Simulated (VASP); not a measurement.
# SiTe2 (P-3m1) in VASP: a series of runs

The runs below take SiTe2 through single point, with r2SCAN.

All numbers are computed with VASP 6.6.1; they aren't measurements. Logs are shortened: lines on timing, memory, paths and dates and some standing lists are left out, and cuts for length are marked.

## 1. The cell of the first run

Symmetry: P-3m1, No. 164, trigonal system. The conventional cell has a = 3.669 Å, b = 3.669 Å, c = 6.835 Å, α = 90.00°, β = 90.00°, γ = 120.00°. Si (site symmetry -3m) has 6 Te at 2.62 Å within 3.5 Å. Te (site symmetry 3m) has 3 Si at 2.62 Å within 3.5 Å.

## 2. Single point, r2SCAN

File POSCAR:

```
SiTe2
1.0
    3.6693137987      0.0000000000      0.0000000000
   -1.8346569042      3.1777189673      0.0000000000
    0.0000000000      0.0000000000      6.8347827719
Si Te
1 2
Direct
    0.0000000000      0.0000000000      0.0000000000
    0.3333333333      0.6666666667      0.7734084000
    0.6666666667      0.3333333333      0.2265916000
```

File INCAR.step1:

```
SYSTEM = SiTe2
PREC     = Accurate       ! precision mode
ENCUT    = 520            ! plane-wave cutoff, eV
ISMEAR   = -1             ! smearing method
SIGMA    = 0.05           ! smearing width, eV
LREAL    = .False.        ! projectors in reciprocal space
LASPH    = .True.         ! aspherical terms in the spheres
NELM     = 80             ! most SCF steps
NBANDS   = 15             ! bands
GGA      = PE             ! functional
ALGO     = Normal         ! electronic algorithm
EDIFF    = 1E-4           ! SCF threshold, eV
LWAVE    = .True.         ! write WAVECAR
LCHARG   = .False.        ! write CHGCAR
```

File INCAR.step2:

```
SYSTEM = SiTe2
PREC     = Accurate       ! precision mode
ENCUT    = 520            ! plane-wave cutoff, eV
EDIFF    = 1E-6           ! SCF threshold, eV
ISMEAR   = -1             ! smearing method
SIGMA    = 0.05           ! smearing width, eV
LREAL    = .False.        ! projectors in reciprocal space
LASPH    = .True.         ! aspherical terms in the spheres
NELM     = 80             ! most SCF steps
ALGO     = Normal         ! electronic algorithm
ISIF     = 2              ! what is computed and relaxed
LWAVE    = .False.        ! write WAVECAR
LCHARG   = .False.        ! write CHGCAR
METAGGA  = R2SCAN         ! meta-GGA
LMIXTAU  = .True.       
NBANDS   = 15             ! bands
ISTART   = 1
```

File KPOINTS:

```
regular mesh
0
Gamma
  5 5 3
  0 0 0
```

Potentials or basis: VASP PAW PBE potentials, release 64 (Si, Te).

Started as:

```console
$ cat potpaw_PBE.64/Si/POTCAR potpaw_PBE.64/Te/POTCAR > POTCAR
$ cp INCAR.step1 INCAR
$ mpirun -np 1 vasp_std > vasp.out
$ cp INCAR.step2 INCAR
$ mpirun -np 1 vasp_std > vasp.out
```

OUTCAR:

```text
SYSTEM = SiTe2
   PREC = Accurate
   ENCUT = 520
   EDIFF = 1E-6
   ISMEAR = -1
   LREAL = .False.
   LASPH = .True.
   NELM = 80
   ISIF = 2
   METAGGA = R2SCAN
   ISTART = 1

 ion  position               nearest neighbor table
   1  0.000  0.000  0.000-   3 2.62   2 2.62   3 2.62   2 2.62   3 2.62   2 2.62
   2  0.333  0.667  0.773-   1 2.62   1 2.62   1 2.62
   3  0.667  0.333  0.227-   1 2.62   1 2.62   1 2.62

  LATTYP: Found a hexagonal cell.
 ALAT       =     3.6693137987
 C/A-ratio  =     1.8626869074

  Lattice vectors:

 A1 = (   3.6693137987,   0.0000000000,   0.0000000000)
 A2 = (  -1.8346569042,   3.1777189673,   0.0000000000)
 A3 = (   0.0000000000,   0.0000000000,   6.8347827719)

Analysis of symmetry for initial positions (statically):
=====================================================================
 Subroutine PRICEL returns:
 Original cell was already a primitive cell.

 Routine SETGRP: Setting up the symmetry group for a
 hexagonal supercell.

 Subroutine GETGRP returns: Found 12 space group operations
 (whereof 12 operations were pure point group operations)
 out of a pool of 24 trial point group operations.

The static configuration has the point symmetry D_3d.

Analysis of symmetry for dynamics (positions and initial velocities):
=====================================================================
 Subroutine PRICEL returns:
 Original cell was already a primitive cell.

 Routine SETGRP: Setting up the symmetry group for a
 hexagonal supercell.

 Subroutine GETGRP returns: Found 12 space group operations
 (whereof 12 operations were pure point group operations)
 out of a pool of 24 trial point group operations.

The dynamic configuration has the point symmetry D_3d.

 Subroutine INISYM returns: Found 12 space group operations
 (whereof 12 operations are pure point group operations),
 and found     1 'primitive' translations

----------------------------------------------------------------------------------------

                                     Primitive cell

  volume of cell :      79.6939

  direct lattice vectors                    reciprocal lattice vectors
     3.669313799  0.000000000  0.000000000     0.272530521  0.157345570  0.000000000
    -1.834656904  3.177718967  0.000000000     0.000000000  0.314691139  0.000000000
     0.000000000  0.000000000  6.834782772     0.000000000  0.000000000  0.146310429

[... 81 lines left out ...]
   TEBEG  =    0.0;   TEEND  =   0.0 temperature during run
   PSTRESS=    0.0 pullay stress
   NELECT =      16.0000    total number of electrons
   NUPDOWN=      -1.0000    fix difference up-down
   EMIN   =  10.00;   EMAX   =-10.00  energy-range for DOS
   EFERMI =   0.00;   METHOD = LEGACY
   ISMEAR =    -1;   SIGMA  =   0.05  broadening in eV -4-tet -1-fermi 0-gaus
   EFERMI_NEDOS =   21; number of points for ismear=-14 and -15
   IALGO  =     38    algorithm
   IMIX   =      4    mixing-type and parameters
     AMIX     =   0.40;   BMIX     =  1.00
     AMIX_MAG =   1.60;   BMIX_MAG =  1.00
  volume/ion in A,a.u.               =      26.56       179.27
  Fermi-wavevector in a.u.,A,eV,Ry     =   0.958605  1.811501 12.502721  0.918924
  Thomas-Fermi vector in A             =   2.087727
   LORBIT       =      0    0 simple, 1 ext, 2 COOP (PROOUT), +10 PAW based schemes
   METAGGA = R2SCAN    functional components
   LHFCALC =     F    Hartree Fock is set to
   AEXX    =    0.0000 exact exchange contribution
   IVDW    =     0    specifies the selected vdW correction
   LEPSILON=     F    determine dielectric tensor
   LRPA    =     F    only Hartree local field effects (RPA)
 non-spin polarized calculation
  energy-cutoff  :      520.00
  volume of cell :       79.69
 maximum number of plane-waves:      2161
 NGX is ok and might be reduce to    28
   NGX = 13   NGY = 13   NGZ = 25

 number of electron      15.9999999 magnetization

 Free energy of the ion-electron system (eV)
  ---------------------------------------------------
  ext. energy  EPLUGINS =         0.00000000
  ---------------------------------------------------
  free energy    TOTEN  =       -59.22856568 eV

  energy without entropy =      -59.20523333  energy(sigma->0) =      -59.21689950

 E-fermi :   6.6615     XC(G=0):  -9.8951

 val. band max:        6.6592903675   @ k =   0.2000  -0.0000   0.3333
 cond. band min:       6.6809873992   @ k =   0.4000   0.0000   0.0000
 fundamental gap:      0.0216970317
 Fermi energy:         6.6614998535

 k-point     1 :       0.0000    0.0000    0.0000
  band No.  band energies     occupation
      1      -8.2921      2.00000
      2      -5.7962      2.00000
      3      -0.3236      2.00000
      4       5.5323      2.00000
      5       5.8651      2.00000
      6       5.8651      2.00000
      7       6.4938      1.93242
      8       6.4938      1.93242
      9       8.6391      0.00000
     10      10.4321      0.00000
     11      10.4321      0.00000
     12      10.5355      0.00000
     13      11.7446      0.00000
     14      13.6025      0.00000
[... 185 lines left out ...]
      2      -4.7665      2.00000
      3      -2.1068      2.00000
      4       0.7199      2.00000
      5       1.6404      2.00000
      6       2.7371      2.00000
      7       4.8786      2.00000
      8       5.3175      2.00000
      9       7.7882      0.00000
     10      10.4305      0.00000
     11      10.6497      0.00000
     12      11.8225      0.00000
     13      12.5923      0.00000
     14      14.3941      0.00000
     15      16.1175      0.00000

------------------------ aborting loop because EDIFF is reached ----------------------------------------

  FORCE on cell =-STRESS in cart. coord.  units (eV):
  Direction    XX          YY          ZZ          XY          YZ          ZX
  --------------------------------------------------------------------------------------
  -------------------------------------------------------------------------------------
  Total        3.7996098      3.7996098      3.7767478     -0.0000000      0.0000000      0.0000000
  in kB       76.3878922     76.3878924     75.9282711     -0.0000001      0.0000000      0.0000000
  external PRESSURE =      76.2346852 kB  Pullay stress =       0.0000000 kB

 VOLUME and BASIS-vectors are now :
 -----------------------------------------------------------------------------
  energy-cutoff  :      520.00
  volume of cell :       79.69
      direct lattice vectors                 reciprocal lattice vectors
     3.669313799  0.000000000  0.000000000     0.272530521  0.157345570  0.000000000
    -1.834656904  3.177718967  0.000000000     0.000000000  0.314691139  0.000000000
     0.000000000  0.000000000  6.834782772     0.000000000  0.000000000  0.146310429

 POSITION                                       TOTAL-FORCE (eV/Angst)
 -----------------------------------------------------------------------------------
      0.00000      0.00000      0.00000         0.000000      0.000000      0.000000
     -0.00000      2.11848      5.28608         0.000000     -0.000000     -1.093183
      1.83466      1.05924      1.54870        -0.000000      0.000000      1.093183
 -----------------------------------------------------------------------------------
    total drift:                                0.000000     -0.000000      0.000000

  FREE ENERGIE OF THE ION-ELECTRON SYSTEM (eV)
  ---------------------------------------------------
  free  energy   TOTEN  =       -59.2285656771 eV

  energy  without entropy=      -59.2052333298  energy(sigma->0) =      -59.21689950
```

OUTCAR.step1:

```text
SYSTEM = SiTe2
   PREC = Accurate
   ENCUT = 520
   ISMEAR = -1
   LREAL = .False.
   LASPH = .True.
[... 426 lines left out ...]
      0.00000      0.00000      0.00000        -0.000000      0.000000     -0.000000
     -0.00000      2.11848      5.28608        -0.000000      0.000000     -1.218185
      1.83466      1.05924      1.54870         0.000000     -0.000000      1.218185
 -----------------------------------------------------------------------------------
    total drift:                                0.000000     -0.000000      0.000000

  FREE ENERGIE OF THE ION-ELECTRON SYSTEM (eV)
  ---------------------------------------------------
  free  energy   TOTEN  =       -11.3384768731 eV

  energy  without entropy=      -11.3227038626  energy(sigma->0) =      -11.33059037
```

Run time: 43 s. Hardware: 1 thread of Intel Xeon Platinum 8488C (Sapphire Rapids), shared host; peak memory 0.21 GiB.

Results:

| Quantity | Value |
| --- | --- |
| Free energy | -59.2286 eV |
| Pressure | 7.6 GPa |
| Largest force | 1.093 eV/Å |
| Band gap on the k mesh | zero (bands 8 and 9 overlap by 0.45 eV) |

Forces on the atoms (eV/Å):
```
Si   0.000  0.000  0.000
Te   0.000  0.000 -1.093
Te   0.000  0.000  1.093
```

Caveat: the k points lie up to 0.40 Å⁻¹ apart, too coarse for converged energies and pressures of a metal; the PAW data sets were made with another functional, which shifts forces and pressure a little; spin-orbit coupling is left out, which moves the levels of the heavy elements.

## 3. Single point, r2SCAN

This run uses another cell than the first one, of 27.30 Å³/atom.

File POSCAR:

```
SiTe2
1.0
    3.7029791086      0.0000000000      0.0000000000
   -1.8514895592      3.2068739809      0.0000000000
    0.0000000000      0.0000000000      6.8974907038
Si Te
1 2
Direct
    0.0000000000      0.0000000000      0.0000000000
    0.3333333333      0.6666666667      0.7734084000
    0.6666666667      0.3333333333      0.2265916000
```

INCAR.step1 is that of step 2.

INCAR.step2 is that of step 2.

File KPOINTS:

```
Automatic mesh
0
Gamma
  5 5 3
  0 0 0
```

Potentials or basis: VASP PAW PBE potentials, release 64 (Si, Te).

Started as:

```console
$ cat potpaw_PBE.64/Si/POTCAR potpaw_PBE.64/Te/POTCAR > POTCAR
$ cp INCAR.step1 INCAR
$ mpirun -np 1 vasp_std > vasp.out
$ cp INCAR.step2 INCAR
$ mpirun -np 1 vasp_std > vasp.out
```

It took 49 s on 1 thread of Intel Xeon Platinum 8488C (Sapphire Rapids), shared host; peak memory 0.21 GiB.

The run converged. Its results:

```yaml
Free_energy: -59.3181 eV
Pressure: 5.4 GPa
Largest_force: 0.820 eV/Å
Band_gap_on_the_k_mesh: zero (bands 8 and 9 overlap by 0.43 eV)
```

Forces in eV/Å, atoms in the order of the input:
```
Si   0.000  0.000  0.000
Te   0.000  0.000 -0.820
Te   0.000  0.000  0.820
```

Stress tensor (GPa, compression positive):
```
5.31 0.00 0.00
0.00 5.31 0.00
0.00 0.00 5.49
```

Levels at points of the mesh, in eV from the Fermi level:
```
           k point  band 6  band 7  band 8  band 9  band 10  band 11
(0.00, 0.00, 0.00)   -0.78   -0.16   -0.16    1.79     3.70     3.70
```

Caveat: the k points lie up to 0.39 Å⁻¹ apart, too coarse for converged energies and pressures of a metal; the PAW data sets were made with another functional, which shifts forces and pressure a little; spin-orbit coupling is left out, which moves the levels of the heavy elements.

(Part 1 of 2 ends here.)
